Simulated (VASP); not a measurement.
# Ge5P6O25 (R-3) in VASP: electric field gradients with PBE

Aim: the electric field gradients of Ge5P6O25 with PBE.

Program: VASP 6.6.1. These are calculated values, not measurements. Logs are shortened: lines on timing, memory, paths and dates and some standing lists are left out, and cuts for length are marked.

## (1) The cell of the first run

The structure is trigonal, space group R-3 (No. 148). Conventional cell: a = 7.994 Å, b = 7.994 Å, c = 24.870 Å, α = 90.00°, β = 90.00°, γ = 120.00°. Within 2.5 Å of Ge (site symmetry 3) lie 6 O at 1.85 to 1.91 Å. Ge (site symmetry -3) has 6 O at 1.87 Å within 2.5 Å. Ge (site symmetry 3) has 4 O at 1.72 to 1.77 Å within 2.3 Å. P (site symmetry 1) has 4 O at 1.52 to 1.59 Å within 2.0 Å. O (site symmetry 1) has 1 P at 1.59 Å and 1 Ge at 1.77 Å within 2.1 Å. Within 2.0 Å of O (site symmetry 1) lie 1 P at 1.52 Å and 1 Ge at 1.85 Å. Within 2.0 Å of O (site symmetry 1) lie 1 P at 1.52 Å and 1 Ge at 1.87 Å. Within 2.3 Å of O (site symmetry -3) lie 2 Ge at 1.72 Å.

## (2) Electric field gradients, PBE

The input, INCAR:

```
SYSTEM = Ge5P6O25
ALGO = Fast ; EDIFF = 1E-8
ENCUT = 520 ; GGA = PE
ISIF = 2 ; ISMEAR = 0
LASPH = .True. ; LCHARG = .False.
LEFG = .True. ; LREAL = Auto
LWAVE = .False. ; NBANDS = 149
NELM = 100 ; PREC = Accurate
SIGMA = 0.01
```

The input, KPOINTS:

```
k-points
0
Gamma
  3 3 3
  0 0 0
```

The input, POSCAR:

```
Ge5P6O25
1.0
    3.9970000000      2.3076690260      8.2900000000
   -3.9970000000      2.3076690260      8.2900000000
    0.0000000000     -4.6153380519      8.2900000000
Ge P O
5 6 25
Direct
    0.1752004834      0.1752004834      0.1752004834
    0.8247995166      0.8247995166      0.8247995166
    0.0000000000      0.0000000000      0.0000000000
    0.4309845435      0.4309845435      0.4309845435
    0.5690154565      0.5690154565      0.5690154565
    0.3831314372      0.0659535238      0.8223866571
    0.8223866571      0.3831314372      0.0659535238
    0.0659535238      0.8223866571      0.3831314372
    0.6168685628      0.9340464762      0.1776133429
    0.1776133429      0.6168685628      0.9340464762
    0.9340464762      0.1776133429      0.6168685628
    0.4453965619      0.1820858339      0.5859876113
    0.5859876113      0.4453965619      0.1820858339
    0.1820858339      0.5859876113      0.4453965619
    0.5546034381      0.8179141661      0.4140123887
    0.4140123887      0.5546034381      0.8179141661
    0.8179141661      0.4140123887      0.5546034381
    0.5667394531      0.9015621199      0.8728581543
    0.8728581543      0.5667394531      0.9015621199
    0.9015621199      0.8728581543      0.5667394531
    0.4332605469      0.0984378801      0.1271418457
    0.1271418457      0.4332605469      0.0984378801
    0.0984378801      0.1271418457      0.4332605469
    0.2661407034      0.9555955750      0.8996582625
    0.8996582625      0.2661407034      0.9555955750
    0.9555955750      0.8996582625      0.2661407034
    0.7338592966      0.0444044250      0.1003417375
    0.1003417375      0.7338592966      0.0444044250
    0.0444044250      0.1003417375      0.7338592966
    0.5000000000      0.5000000000      0.5000000000
    0.2637052458      0.2270087868      0.9049254803
    0.9049254803      0.2637052458      0.2270087868
    0.2270087868      0.9049254803      0.2637052458
    0.7362947542      0.7729912132      0.0950745197
    0.0950745197      0.7362947542      0.7729912132
    0.7729912132      0.0950745197      0.7362947542
```

Potentials or basis: VASP PAW PBE potentials, release 64 (Ge_d, P, O).

On the command line:

```bash
cat potpaw_PBE.64/Ge_d/POTCAR potpaw_PBE.64/P/POTCAR potpaw_PBE.64/O/POTCAR > POTCAR
mpirun -np 1 vasp_std > vasp.out
```

OUTCAR:

```text
SYSTEM = Ge5P6O25
   EDIFF = 1E-8
   ENCUT = 520
   GGA = PE
   ISIF = 2
   ISMEAR = 0
   LASPH = .True.
   LREAL = Auto
   NELM = 100
   PREC = Accurate

 ion  position               nearest neighbor table
   1  0.175  0.175  0.175-  21 1.85  23 1.85  22 1.85  32 1.91  33 1.91  31 1.91
   2  0.825  0.825  0.825-  18 1.85  20 1.85  19 1.85  35 1.91  36 1.91  34 1.91
   3  0.000  0.000  0.000-  25 1.87  28 1.87  26 1.87  29 1.87  24 1.87  27 1.87
   4  0.431  0.431  0.431-  30 1.72  14 1.77  13 1.77  12 1.77
   5  0.569  0.569  0.569-  30 1.72  17 1.77  16 1.77  15 1.77
   6  0.383  0.066  0.822-  18 1.52  24 1.52  31 1.55  12 1.59
   7  0.822  0.383  0.066-  19 1.52  25 1.52  32 1.55  13 1.59
   8  0.066  0.822  0.383-  20 1.52  26 1.52  33 1.55  14 1.59
   9  0.617  0.934  0.178-  21 1.52  27 1.52  34 1.55  15 1.59
  10  0.178  0.617  0.934-  22 1.52  28 1.52  35 1.55  16 1.59
  11  0.934  0.178  0.617-  23 1.52  29 1.52  36 1.55  17 1.59
  12  0.445  0.182  0.586-   6 1.59   4 1.77
  13  0.586  0.445  0.182-   7 1.59   4 1.77
  14  0.182  0.586  0.445-   8 1.59   4 1.77
  15  0.555  0.818  0.414-   9 1.59   5 1.77
  16  0.414  0.555  0.818-  10 1.59   5 1.77
  17  0.818  0.414  0.555-  11 1.59   5 1.77
[... 17 lines left out ...]
  35  0.095  0.736  0.773-  10 1.55   2 1.91
  36  0.773  0.095  0.736-  11 1.55   2 1.91

  LATTYP: Found a trigonal (rhomboedric) cell.
 ALAT       =     9.4881739726
 COS(alpha) =     0.6450779234

  Lattice vectors:

 A1 = (   3.9970000000,   2.3076690260,   8.2900000000)
 A2 = (  -3.9970000000,   2.3076690260,   8.2900000000)
 A3 = (   0.0000000000,  -4.6153380519,   8.2900000000)

Analysis of symmetry for initial positions (statically):
=====================================================================
 Subroutine PRICEL returns:
 Original cell was already a primitive cell.

 Routine SETGRP: Setting up the symmetry group for a
 trigonal (rhombohedral) supercell.

 Subroutine GETGRP returns: Found  6 space group operations
 (whereof  6 operations were pure point group operations)
 out of a pool of 12 trial point group operations.

The static configuration has the point symmetry S_6 .

Analysis of symmetry for dynamics (positions and initial velocities):
=====================================================================
 Subroutine PRICEL returns:
 Original cell was already a primitive cell.

 Routine SETGRP: Setting up the symmetry group for a
 trigonal (rhombohedral) supercell.

 Subroutine GETGRP returns: Found  6 space group operations
 (whereof  6 operations were pure point group operations)
 out of a pool of 12 trial point group operations.

The dynamic configuration has the point symmetry S_6 .

 Subroutine INISYM returns: Found  6 space group operations
 (whereof  6 operations are pure point group operations),
 and found     1 'primitive' translations

----------------------------------------------------------------------------------------

                                     Primitive cell

  volume of cell :     458.7895

  direct lattice vectors                    reciprocal lattice vectors
     3.997000000  2.307669026  8.290000000     0.125093820  0.072222951  0.040209087
    -3.997000000  2.307669026  8.290000000    -0.125093820  0.072222951  0.040209087
     0.000000000 -4.615338052  8.290000000     0.000000000 -0.144445902  0.040209087

  length of vectors
     9.488173973  9.488173973  9.488173973     0.149937951  0.149937951  0.149937951

  position of ions in fractional coordinates (direct lattice)
     0.175200483  0.175200483  0.175200483
     0.824799517  0.824799517  0.824799517
     0.000000000  0.000000000  0.000000000
     0.430984544  0.430984544  0.430984544
     0.569015456  0.569015456  0.569015456
     0.383131437  0.065953524  0.822386657
[... 28 lines left out ...]
     0.095074520  0.736294754  0.772991213
     0.772991213  0.095074520  0.736294754

  ion indices of the primitive-cell ions
   primitive index   ion index
                 1           1
                 2           2
                 3           3
                 4           4
                 5           5
                 6           6
[... 93 lines left out ...]
   PSTRESS=    0.0 pullay stress
   NELECT =     250.0000    total number of electrons
   NUPDOWN=      -1.0000    fix difference up-down
   EMIN   =  10.00;   EMAX   =-10.00  energy-range for DOS
   EFERMI =   0.00;   METHOD = LEGACY
   ISMEAR =     0;   SIGMA  =   0.01  broadening in eV -4-tet -1-fermi 0-gaus
   EFERMI_NEDOS =   21; number of points for ismear=-14 and -15
   IALGO  =     68    algorithm
   IMIX   =      4    mixing-type and parameters
     AMIX     =   0.40;   BMIX     =  1.00
     AMIX_MAG =   1.60;   BMIX_MAG =  1.00
  volume/ion in A,a.u.               =      12.74        86.00
  Fermi-wavevector in a.u.,A,eV,Ry     =   1.337161  2.526868 24.327209  1.787999
  Thomas-Fermi vector in A             =   2.465731
   LORBIT       =      0    0 simple, 1 ext, 2 COOP (PROOUT), +10 PAW based schemes
   GGA     = PE    functional components
   LHFCALC =     F    Hartree Fock is set to
   AEXX    =    0.0000 exact exchange contribution
   IVDW    =     0    specifies the selected vdW correction
   LEPSILON=     F    determine dielectric tensor
   LRPA    =     F    only Hartree local field effects (RPA)
 non-spin polarized calculation
 RMM-DIIS sequential band-by-band and
 Gauss-broadening in eV      SIGMA  =   0.01
  energy-cutoff  :      520.00
  volume of cell :      458.79
 maximum number of plane-waves:     12385
 NGX is ok and might be reduce to    70
   NGX = 35   NGY = 35   NGZ = 35

 number of electron     250.0000010 magnetization

 Free energy of the ion-electron system (eV)
  ---------------------------------------------------
  ext. energy  EPLUGINS =         0.00000000
  ---------------------------------------------------
  free energy    TOTEN  =      -248.20238944 eV

  energy without entropy =     -248.20238944  energy(sigma->0) =     -248.20238944

 E-fermi :   1.1476     XC(G=0):  -9.4002

 val. band max:        1.0738397567   @ k =   0.0000   0.0000   0.0000
 cond. band min:       4.7847800777   @ k =   0.0000   0.0000   0.0000
 fundamental gap:      3.7109403210
 Fermi energy:         1.1475661736

 k-point     1 :       0.0000    0.0000    0.0000
  band No.  band energies     occupation
      1     -23.4127      2.00000
      2     -23.3103      2.00000
      3     -23.3103      2.00000
      4     -23.3070      2.00000
      5     -23.3070      2.00000
      6     -23.2434      2.00000
[... 829 lines left out ...]
    136       9.5892      0.00000
    137       9.6617      0.00000
 [bands above 137 left out]

------------------------ aborting loop because EDIFF is reached ----------------------------------------

  FORCE on cell =-STRESS in cart. coord.  units (eV):
  Direction    XX          YY          ZZ          XY          YZ          ZX
  --------------------------------------------------------------------------------------
  -------------------------------------------------------------------------------------
  Total        7.4530302      7.4530302      9.6294663      0.0000015      0.0000000     -0.0000000
  in kB       26.0273536     26.0273536     33.6278693      0.0000051      0.0000000     -0.0000000
  external PRESSURE =      28.5608588 kB  Pullay stress =       0.0000000 kB

 VOLUME and BASIS-vectors are now :
 -----------------------------------------------------------------------------
  energy-cutoff  :      520.00
  volume of cell :      458.79
      direct lattice vectors                 reciprocal lattice vectors
     3.997000000  2.307669026  8.290000000     0.125093820  0.072222951  0.040209087
    -3.997000000  2.307669026  8.290000000    -0.125093820  0.072222951  0.040209087
     0.000000000 -4.615338052  8.290000000     0.000000000 -0.144445902  0.040209087

 POSITION                                       TOTAL-FORCE (eV/Angst)
 -----------------------------------------------------------------------------------
      0.00000      0.00000      4.35724         0.000000      0.000000      0.085883
      0.00000      0.00000     20.51276         0.000000     -0.000000     -0.085883
      0.00000      0.00000      0.00000         0.000000      0.000000      0.000000
      0.00000      0.00000     10.71859         0.000000      0.000000      0.013648
      0.00000      0.00000     14.15141         0.000000     -0.000000     -0.013648
      1.26776     -2.75925     10.54050         0.090942     -0.011912     -0.051964
[... 28 lines left out ...]
     -2.56296     -1.64909     13.30015         0.022621     -0.039019      0.040854
      2.70963     -1.39504     13.30015         0.022481      0.039100      0.040854
 -----------------------------------------------------------------------------------
    total drift:                               -0.000000     -0.000000      0.000000

  FREE ENERGIE OF THE ION-ELECTRON SYSTEM (eV)
  ---------------------------------------------------
  free  energy   TOTEN  =      -248.2023894358 eV

  energy  without entropy=     -248.2023894358  energy(sigma->0) =     -248.20238944

 Electric field gradients (V/A^2)
---------------------------------------------------------------------
 ion       V_xx      V_yy      V_zz      V_xy      V_xz      V_yz
---------------------------------------------------------------------
   1       3.105     3.105    -6.210     0.000     0.000    -0.000
   2       3.105     3.105    -6.210     0.000     0.000    -0.000
   3       2.645     2.645    -5.290    -0.000    -0.000    -0.000
   4      -0.634    -0.634     1.267     0.000     0.000    -0.000
   5      -0.634    -0.634     1.267     0.000     0.000    -0.000
   6      -9.882    22.782   -12.900    -7.367    -4.914   -15.142
[... 28 lines left out ...]
  35      16.234   -24.430     8.196    -4.276    92.616   -32.393
  36     -17.967     9.772     8.196   -15.470   -18.255    96.405
---------------------------------------------------------------------

 Electric field gradients after diagonalization (V/A^2)
 (convention: |V_zz| > |V_xx| > |V_yy|)
----------------------------------------------------------------------
 ion       V_xx      V_yy      V_zz     asymmetry (V_yy - V_xx)/ V_zz
----------------------------------------------------------------------
   1       3.105     3.105    -6.210       0.000
   2       3.105     3.105    -6.210       0.000
   3       2.645     2.645    -5.290       0.000
   4      -0.634    -0.634     1.267       0.000
   5      -0.634    -0.634     1.267       0.000
   6     -22.643    -6.419    29.062       0.558
[... 28 lines left out ...]
  35     -87.488   -22.350   109.839       0.593
  36     -87.488   -22.350   109.839       0.593
----------------------------------------------------------------------

           NMR quadrupolar parameters

 Cq : quadrupolar parameter    Cq=e*Q*V_zz/h
 eta: asymmetry parameters     (V_yy - V_xx)/ V_zz
 Q  : nuclear electric quadrupole moment in mb (millibarn)
----------------------------------------------------------------------
 ion       Cq(MHz)       eta       Q (mb)
----------------------------------------------------------------------
   1      -0.015       0.000       1.000
   2      -0.015       0.000       1.000
   3      -0.013       0.000       1.000
   4       0.003       0.000       1.000
   5       0.003       0.000       1.000
   6       0.070       0.558       1.000
[... 28 lines left out ...]
  35       0.266       0.593       1.000
  36       0.266       0.593       1.000
----------------------------------------------------------------------
```

Wall time 27 min (1 thread of Intel Xeon 6975P-C (Granite Rapids), shared host); peak memory 0.92 GiB.

Results:

```
Free energy                             : -248.2024 eV
Pressure                                : 2.9 GPa
Largest force                           : 0.116 eV/Å
Band gap on the k mesh                  : 3.71 eV
Largest electric field gradient by atom : Ge -6.2, -5.3, +1.3 (each value once); P +29.1; O +132.7, +127.1, +119.3, +168.2, +109.8 (each value once) V/Å²
```

Forces on the atoms (eV/Å):
```
Ge   0.000  0.000  0.086
Ge   0.000  0.000 -0.086
Ge   0.000  0.000  0.000
Ge   0.000  0.000  0.014
Ge   0.000  0.000 -0.014
P    0.091 -0.012 -0.052
P   -0.035  0.085 -0.052
P   -0.056 -0.073 -0.052
P   -0.091  0.012  0.052
P    0.035 -0.085  0.052
P    0.056  0.073  0.052
O   -0.024 -0.059  0.054
O    0.063  0.009  0.054
O   -0.039  0.050  0.054
O    0.024  0.059 -0.054
O   -0.063 -0.009 -0.054
O    0.039 -0.050 -0.054
O   -0.108  0.042 -0.012
O    0.018 -0.114 -0.012
O    0.090  0.073 -0.012
O    0.108 -0.042  0.012
O   -0.018  0.114  0.012
O   -0.090 -0.073  0.012
O   -0.029  0.050  0.083
O   -0.029 -0.050  0.083
O    0.058  0.000  0.083
O    0.029 -0.050 -0.083
O    0.029  0.050 -0.083
O   -0.058  0.000 -0.083
O    0.000  0.000  0.000
O    0.045  0.000 -0.041
O   -0.023  0.039 -0.041
O   -0.022 -0.039 -0.041
O   -0.045  0.000  0.041
O    0.023 -0.039  0.041
O    0.022  0.039  0.041
```

Electric field gradients, principal values (V/Å²):
```csv
atom,least,middle,greatest (by size)
1 Ge,3.105,3.105,-6.210
2 Ge,3.105,3.105,-6.210
3 Ge,2.645,2.645,-5.290
4 Ge,-0.634,-0.634,1.267
5 Ge,-0.634,-0.634,1.267
6 P,-6.419,-22.643,29.062
7 P,-6.419,-22.643,29.062
8 P,-6.419,-22.643,29.062
9 P,-6.419,-22.643,29.062
10 P,-6.419,-22.643,29.062
11 P,-6.419,-22.643,29.062
12 O,-32.950,-99.743,132.693
13 O,-32.950,-99.743,132.693
14 O,-32.950,-99.743,132.693
15 O,-32.950,-99.743,132.693
16 O,-32.950,-99.743,132.693
17 O,-32.950,-99.743,132.693
18 O,-50.005,-77.086,127.091
19 O,-50.005,-77.086,127.091
20 O,-50.005,-77.086,127.091
21 O,-50.005,-77.086,127.091
22 O,-50.005,-77.086,127.091
23 O,-50.005,-77.086,127.091
24 O,-38.372,-80.916,119.288
25 O,-38.372,-80.916,119.288
26 O,-38.372,-80.916,119.288
27 O,-38.372,-80.916,119.288
28 O,-38.372,-80.916,119.288
29 O,-38.372,-80.916,119.288
30 O,-84.098,-84.098,168.195
31 O,-22.350,-87.488,109.839
32 O,-22.350,-87.488,109.839
33 O,-22.350,-87.488,109.839
34 O,-22.350,-87.488,109.839
35 O,-22.350,-87.488,109.839
36 O,-22.350,-87.488,109.839
```

Caveat: without QUAD_EFG the Cq values of the log hold for a quadrupole moment of 1 mb, not for the nuclei; an odd mesh through Γ misses points on the zone boundary, where band edges can lie.
